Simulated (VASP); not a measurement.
# Ti4Si8Pt in VASP: single point with PBEsol

Aim: the single point of Ti4Si8Pt with PBEsol.

Program: VASP 6.6.1. These are calculated values, not measurements. Logs are shortened: lines on timing, memory, paths and dates and some standing lists are left out, and cuts for length are marked.

## (1) The cell of the first run

The cell holds a slab with vacuum, 13 atoms: a = 3.517 Å, b = 3.556 Å, c = 30.383 Å, α = 90.00°, β = 90.00°, γ = 90.00°.

## (2) Single point, PBEsol

INCAR reads:

```
  ALGO = Normal
  DIPOL = 0.5 0.5 0.484
  EDIFF = 1E-7
  ENCUT = 520
  GGA = PS
  IDIPOL = 3
  ISIF = 2
  ISMEAR = 0
  LASPH = T
  LCHARG = F
  LDIPOL = T
  LREAL = F
  LWAVE = F
  NBANDS = 57
  NELM = 100
  PREC = Accurate
  SIGMA = 0.1
```

KPOINTS reads:

```
k-points
0
Gamma
  8 8 1
```

POSCAR reads:

```
Ti4Si8Pt
1.0
    3.5170495999      0.0000000000      0.0000000000
    0.0000000000      3.5556151813      0.0000000000
    0.0000000000      0.0000000000     30.3828910987
Si Ti Pt
8 4 1
Direct
    0.0000000000      0.2500000000      0.2797627116
    0.5000000000      0.7500000000      0.2800089120
    0.0000000000      0.7500000000      0.3633653498
    0.0000000000      0.2500000000      0.4160734517
    0.5000000000      0.2500000000      0.4992311954
    0.0000000000      0.7500000000      0.4997729264
    0.5000000000      0.7500000000      0.5843143114
    0.5000000000      0.2500000000      0.6384796878
    0.5000000000      0.2500000000      0.3446952113
    0.5000000000      0.7500000000      0.4347435902
    0.0000000000      0.2500000000      0.5641575182
    0.0000000000      0.7500000000      0.6552441695
    0.0000000000      0.7500000000      0.7283895982
```

Potentials or basis: VASP PAW PBE potentials, release 64 (Si, Ti_sv, Pt).

Command:

```bash
$ cat potpaw_PBE.64/Si/POTCAR potpaw_PBE.64/Ti_sv/POTCAR potpaw_PBE.64/Pt/POTCAR > POTCAR
$ mpirun -np 1 vasp_std > vasp.out
```

OUTCAR:

```text
EDIFF = 1E-7
   ENCUT = 520
   GGA = PS
   ISIF = 2
   ISMEAR = 0
   LASPH = T
   LREAL = F
   NELM = 100
   PREC = Accurate

 ion  position               nearest neighbor table
   1  0.000  0.250  0.280-   2 2.50   2 2.50   2 2.50   2 2.50   9 2.64   9 2.64   3 3.10   3 3.10

   2  0.500  0.750  0.280-   1 2.50   1 2.50   1 2.50   1 2.50   9 2.65   9 2.65   3 3.08   3 3.08

   3  0.000  0.750  0.363-   4 2.39   4 2.39   9 2.56   9 2.56   9 2.56   9 2.56  10 2.79  10 2.79
                             2 3.08   2 3.08   1 3.10   1 3.10
   4  0.000  0.250  0.416-   3 2.39   3 2.39  10 2.56  10 2.56  10 2.56  10 2.56   9 2.79   9 2.79
                             5 3.08   5 3.08   6 3.10   6 3.10
   5  0.500  0.250  0.499-   6 2.50   6 2.50   6 2.50   6 2.50  11 2.64  11 2.64  10 2.65  10 2.65
                             4 3.08   4 3.08   7 3.14   7 3.14
   6  0.000  0.750  0.500-   5 2.50   5 2.50   5 2.50   5 2.50  11 2.64  11 2.64  10 2.65  10 2.65
                             4 3.10   4 3.10   7 3.11   7 3.11
   7  0.500  0.750  0.584-   8 2.42   8 2.42  11 2.57  11 2.57  11 2.57  11 2.57  12 2.78  12 2.78
                             6 3.11   6 3.11   5 3.14   5 3.14
   8  0.500  0.250  0.638-   7 2.42   7 2.42  12 2.55  12 2.55  12 2.55  12 2.55  11 2.86  11 2.86

   9  0.500  0.250  0.345-   3 2.56   3 2.56   3 2.56   3 2.56   1 2.64   1 2.64   2 2.65   2 2.65
                             4 2.79   4 2.79
  10  0.500  0.750  0.435-   4 2.56   4 2.56   4 2.56   4 2.56   6 2.65   6 2.65   5 2.65   5 2.65
                             3 2.79   3 2.79
  11  0.000  0.250  0.564-   7 2.57   7 2.57   7 2.57   7 2.57   5 2.64   5 2.64   6 2.64   6 2.64
                             8 2.86   8 2.86
  12  0.000  0.750  0.655-  13 2.22   8 2.55   8 2.55   8 2.55   8 2.55   7 2.78   7 2.78
  13  0.000  0.750  0.728-  12 2.22

  LATTYP: Found a simple orthorhombic cell.
 ALAT       =     3.5170495999
 B/A-ratio  =     1.0109653220
 C/A-ratio  =     8.6387439914

  Lattice vectors:

 A1 = (   3.5170495999,   0.0000000000,   0.0000000000)
 A2 = (   0.0000000000,   3.5556151813,   0.0000000000)
 A3 = (   0.0000000000,   0.0000000000,  30.3828910987)

Analysis of symmetry for initial positions (statically):
=====================================================================
 Subroutine PRICEL returns:
 Original cell was already a primitive cell.

 Routine SETGRP: Setting up the symmetry group for a
 simple orthorhombic supercell.

 Subroutine GETGRP returns: Found  4 space group operations
 (whereof  2 operations were pure point group operations)
 out of a pool of  8 trial point group operations.

The static configuration has the point symmetry C_1h.
 The point group associated with its full space group is C_2v.

Analysis of symmetry for dynamics (positions and initial velocities):
=====================================================================
 Subroutine PRICEL returns:
 Original cell was already a primitive cell.

 Routine SETGRP: Setting up the symmetry group for a
 simple orthorhombic supercell.

 Subroutine GETGRP returns: Found  4 space group operations
 (whereof  2 operations were pure point group operations)
 out of a pool of  8 trial point group operations.

The dynamic configuration has the point symmetry C_1h.
 The point group associated with its full space group is C_2v.

 Subroutine INISYM returns: Found  4 space group operations
 (whereof  2 operations are pure point group operations),
 and found     1 'primitive' translations

----------------------------------------------------------------------------------------

                                     Primitive cell

  volume of cell :     379.9464

  direct lattice vectors                    reciprocal lattice vectors
     3.517049600  0.000000000  0.000000000     0.284329229  0.000000000  0.000000000
     0.000000000  3.555615181  0.000000000     0.000000000  0.281245284  0.000000000
     0.000000000  0.000000000 30.382891099     0.000000000  0.000000000  0.032913260

  length of vectors
     3.517049600  3.555615181 30.382891099     0.284329229  0.281245284  0.032913260

  position of ions in fractional coordinates (direct lattice)
     0.000000000  0.250000000  0.279762712
     0.500000000  0.750000000  0.280008912
     0.000000000  0.750000000  0.363365350
     0.000000000  0.250000000  0.416073452
     0.500000000  0.250000000  0.499231195
     0.000000000  0.750000000  0.499772926
     0.500000000  0.750000000  0.584314311
     0.500000000  0.250000000  0.638479688
     0.500000000  0.250000000  0.344695211
     0.500000000  0.750000000  0.434743590
     0.000000000  0.250000000  0.564157518
     0.000000000  0.750000000  0.655244170
     0.000000000  0.750000000  0.728389598

  ion indices of the primitive-cell ions
   primitive index   ion index
                 1           1
                 2           2
                 3           3
                 4           4
                 5           5
                 6           6
                 7           7
                 8           8
                 9           9
                10          10
                11          11
                12          12
                13          13

----------------------------------------------------------------------------------------

 KPOINTS: k-points

Automatic generation of k-mesh.
 Grid dimensions read from file:
 generate k-points for:    8    8    1

 Generating k-lattice:

  Cartesian coordinates                     Fractional coordinates (reciprocal lattice)
     0.035541154  0.000000000  0.000000000     0.125000000  0.000000000  0.000000000
     0.000000000  0.035155660  0.000000000     0.000000000  0.125000000  0.000000000
     0.000000000  0.000000000  0.032913260     0.000000000  0.000000000  1.000000000

  Length of vectors
     0.035541154  0.035155660  0.032913260

  Shift w.r.t. Gamma in fractional coordinates (k-lattice)
     0.000000000  0.000000000  0.000000000

 Subroutine IBZKPT returns following result:
 ===========================================

 Found     25 irreducible k-points:

 Following reciprocal coordinates:
            Coordinates               Weight
  0.000000  0.000000  0.000000      1.000000
  0.125000  0.000000  0.000000      2.000000
  0.250000  0.000000  0.000000      2.000000
  0.375000  0.000000  0.000000      2.000000
  0.500000  0.000000  0.000000      1.000000
  0.000000  0.125000  0.000000      2.000000
[... 16 lines left out ...]
  0.250000  0.500000  0.000000      2.000000
  0.375000  0.500000  0.000000      2.000000
   k-points           NKPTS =     25   k-points in BZ     NKDIM =     25   number of bands    NBANDS=     57
   number of dos      NEDOS =    301   number of ions     NIONS =     13
   total plane-waves  NPLWV = 188160
   dimension x,y,z NGX =    28 NGY =   28 NGZ =  240
   dimension x,y,z NGXF=    56 NGYF=   56 NGZF=  480
   ions per type =               8   4   1
   NGX,Y,Z   is equivalent  to a cutoff of  13.24, 13.09, 13.13 a.u.
   NGXF,Y,Z  is equivalent  to a cutoff of  26.47, 26.18, 26.26 a.u.
 SYSTEM =  unknown system
   PREC   = accura    normal or accurate (medium, high low for compatibility)
   ISTART =      0    job   : 0-new  1-cont  2-samecut
   ICHARG =      2    charge: 1-file 2-atom 10-const
   ISPIN  =      1    spin polarized calculation?
   LNONCOLLINEAR =      F non collinear calculations
   LSORBIT =      F    spin-orbit coupling
   LASPH  =      T    aspherical Exc in radial PAW
   ENCUT  =  520.0 eV  38.22 Ry    6.18 a.u.   6.54  6.61 56.49*2*pi/ulx,y,z
   NELM   =    100;   NELMIN=  2; NELMDL= -5     # of ELM steps
   EDIFF  = 0.1E-06   stopping-criterion for ELM
   LREAL  =      F    real-space projection
   EDIFFG = 0.1E-05   stopping-criterion for IOM
   NSW    =      0    number of steps for IOM
   IBRION =     -1    ionic relax: 0-MD 1-quasi-New 2-CG
   NFREE  =      0    steps in history (QN), initial steepest desc. (CG)
   ISIF   =      2    stress and relaxation
   ISYM   =      2    0-nonsym 1-usesym 2-fastsym
   POTIM  = 0.5000    time-step for ionic-motion
   TEBEG  =    0.0;   TEEND  =   0.0 temperature during run
   PSTRESS=    0.0 pullay stress
   NELECT =      90.0000    total number of electrons
   NUPDOWN=      -1.0000    fix difference up-down
   EMIN   =  10.00;   EMAX   =-10.00  energy-range for DOS
   EFERMI =   0.00;   METHOD = LEGACY
   ISMEAR =     0;   SIGMA  =   0.10  broadening in eV -4-tet -1-fermi 0-gaus
   EFERMI_NEDOS =   21; number of points for ismear=-14 and -15
   IALGO  =     38    algorithm
   IMIX   =      4    mixing-type and parameters
     AMIX     =   0.40;   BMIX     =  1.00
     AMIX_MAG =   1.60;   BMIX_MAG =  1.00
  volume/ion in A,a.u.               =      29.23       197.23
  Fermi-wavevector in a.u.,A,eV,Ry     =   1.012935  1.914169 13.960084  1.026037
  Thomas-Fermi vector in A             =   2.146074
   LORBIT       =      0    0 simple, 1 ext, 2 COOP (PROOUT), +10 PAW based schemes
   GGA     = PS    functional components
   LHFCALC =     F    Hartree Fock is set to
   AEXX    =    0.0000 exact exchange contribution
   IVDW    =     0    specifies the selected vdW correction
   LEPSILON=     F    determine dielectric tensor
   LRPA    =     F    only Hartree local field effects (RPA)
 non-spin polarized calculation
 Gauss-broadening in eV      SIGMA  =   0.10
  energy-cutoff  :      520.00
  volume of cell :      379.95
 maximum number of plane-waves:     10309
 NGX is ok and might be reduce to    28
   NGX = 13   NGY = 13   NGZ =113

 dipolmoment           0.000000      0.000000      0.026331 electrons x Angstroem

 number of electron      90.0000004 magnetization

 dipolmoment           0.000000      0.000000     -0.028457 electrons x Angstroem

 Free energy of the ion-electron system (eV)
  ---------------------------------------------------
  ext. energy  EPLUGINS =         0.00000000
  ---------------------------------------------------
  free energy    TOTEN  =       -89.66438551 eV

  energy without entropy =      -89.63619250  energy(sigma->0) =      -89.65028901

 E-fermi :   2.4315     XC(G=0):  -6.5093

 val. band max:        2.4309209884   @ k =   0.1250   0.5000   0.0000
 cond. band min:       2.4371279681   @ k =   0.0000   0.1250   0.0000
 fundamental gap:      0.0062069797
 Fermi energy:         2.4315128603

 k-point     1 :       0.0000    0.0000    0.0000
  band No.  band energies     occupation
      1     -54.2562      2.00000
      2     -54.0352      2.00000
      3     -53.9956      2.00000
      4     -53.9040      2.00000
      5     -30.7893      2.00000
      6     -30.6111      2.00000
[... 49 lines left out ...]
     56       4.5802      0.00000
     57       4.6393      0.00000

 k-point     2 :       0.1250    0.0000    0.0000
  band No.  band energies     occupation
      1     -54.2556      2.00000
      2     -54.0345      2.00000
      3     -53.9949      2.00000
      4     -53.9033      2.00000
      5     -30.7882      2.00000
      6     -30.6215      2.00000
[... 49 lines left out ...]
     56       4.5665      0.00000
     57       4.7545      0.00000
[... 1258 lines left out ...]
     56       4.9402      0.00000
     57       5.0197      0.00000

 k-point    24 :       0.3750    0.5000    0.0000
  band No.  band energies     occupation
      1     -54.2490      2.00000
      2     -54.0276      2.00000
      3     -53.9874      2.00000
      4     -53.8966      2.00000
      5     -30.7764      2.00000
      6     -30.6618      2.00000
[... 49 lines left out ...]
     56       5.0296      0.00000
     57       5.2104      0.00000

 [... further k-points ...]

------------------------ aborting loop because EDIFF is reached ----------------------------------------

 vacuum level on the upper side and lower side of the slab       (xc-potential included)        -0.215         0.185

  FORCE on cell =-STRESS in cart. coord.  units (eV):
  Direction    XX          YY          ZZ          XY          YZ          ZX
  --------------------------------------------------------------------------------------
  -------------------------------------------------------------------------------------
  Total       -3.7757083     -4.5758480      1.8885608      0.0000000      0.0000000      0.0000000
  in kB      -15.9215988    -19.2956685      7.9637791      0.0000000      0.0000000      0.0000000
  external PRESSURE =      -9.0844961 kB  Pullay stress =       0.0000000 kB

 VOLUME and BASIS-vectors are now :
 -----------------------------------------------------------------------------
  energy-cutoff  :      520.00
  volume of cell :      379.95
      direct lattice vectors                 reciprocal lattice vectors
     3.517049600  0.000000000  0.000000000     0.284329229  0.000000000  0.000000000
     0.000000000  3.555615181  0.000000000     0.000000000  0.281245284  0.000000000
     0.000000000  0.000000000 30.382891099     0.000000000  0.000000000  0.032913260

 POSITION                                       TOTAL-FORCE (eV/Angst)
 -----------------------------------------------------------------------------------
      0.00000      0.88890      8.50000         0.000000      0.000000     -0.434232
      1.75852      2.66671      8.50748         0.000000      0.000000     -0.222704
      0.00000      2.66671     11.04009         0.000000      0.000000     -0.513699
      0.00000      0.88890     12.64151         0.000000      0.000000      0.005868
      1.75852      0.88890     15.16809         0.000000      0.000000      0.001479
      0.00000      2.66671     15.18455         0.000000      0.000000      0.001274
      1.75852      2.66671     17.75316         0.000000      0.000000      0.004248
      1.75852      0.88890     19.39886         0.000000      0.000000      0.001395
      1.75852      0.88890     10.47284         0.000000      0.000000      0.959409
      1.75852      2.66671     13.20877         0.000000      0.000000      0.188662
      0.00000      0.88890     17.14074         0.000000      0.000000      0.002249
      0.00000      2.66671     19.90821         0.000000      0.000000     -0.122646
      0.00000      2.66671     22.13058         0.000000      0.000000      0.128696
 -----------------------------------------------------------------------------------
    total drift:                                0.000000      0.000000      0.000910

  FREE ENERGIE OF THE ION-ELECTRON SYSTEM (eV)
  ---------------------------------------------------
  free  energy   TOTEN  =       -89.6643855077 eV

  energy  without entropy=      -89.6361925036  energy(sigma->0) =      -89.65028901

 vacuum level on the upper side and lower side of the slab         7.218         7.628
```

Run time: 19 min. Hardware: 1 thread of Intel Xeon 6975P-C (Granite Rapids), shared host; peak memory 0.72 GiB.

Results:

* Free energy: -89.6644 eV
* Largest force: 0.959 eV/Å
* Band gap on the k mesh: zero (bands 45 and 46 overlap by 0.72 eV)

Forces on the atoms (eV/Å):
```
Si   0.000  0.000 -0.434
Si   0.000  0.000 -0.223
Si   0.000  0.000 -0.514
Si   0.000  0.000  0.006
Si   0.000  0.000  0.001
Si   0.000  0.000  0.001
Si   0.000  0.000  0.004
Si   0.000  0.000  0.001
Ti   0.000  0.000  0.959
Ti   0.000  0.000  0.189
Ti   0.000  0.000  0.002
Ti   0.000  0.000 -0.123
Pt   0.000  0.000  0.129
```

Caveat: the PAW data sets were made with another functional, which shifts forces and pressure a little; spin-orbit coupling is left out, which moves the levels of the heavy elements.
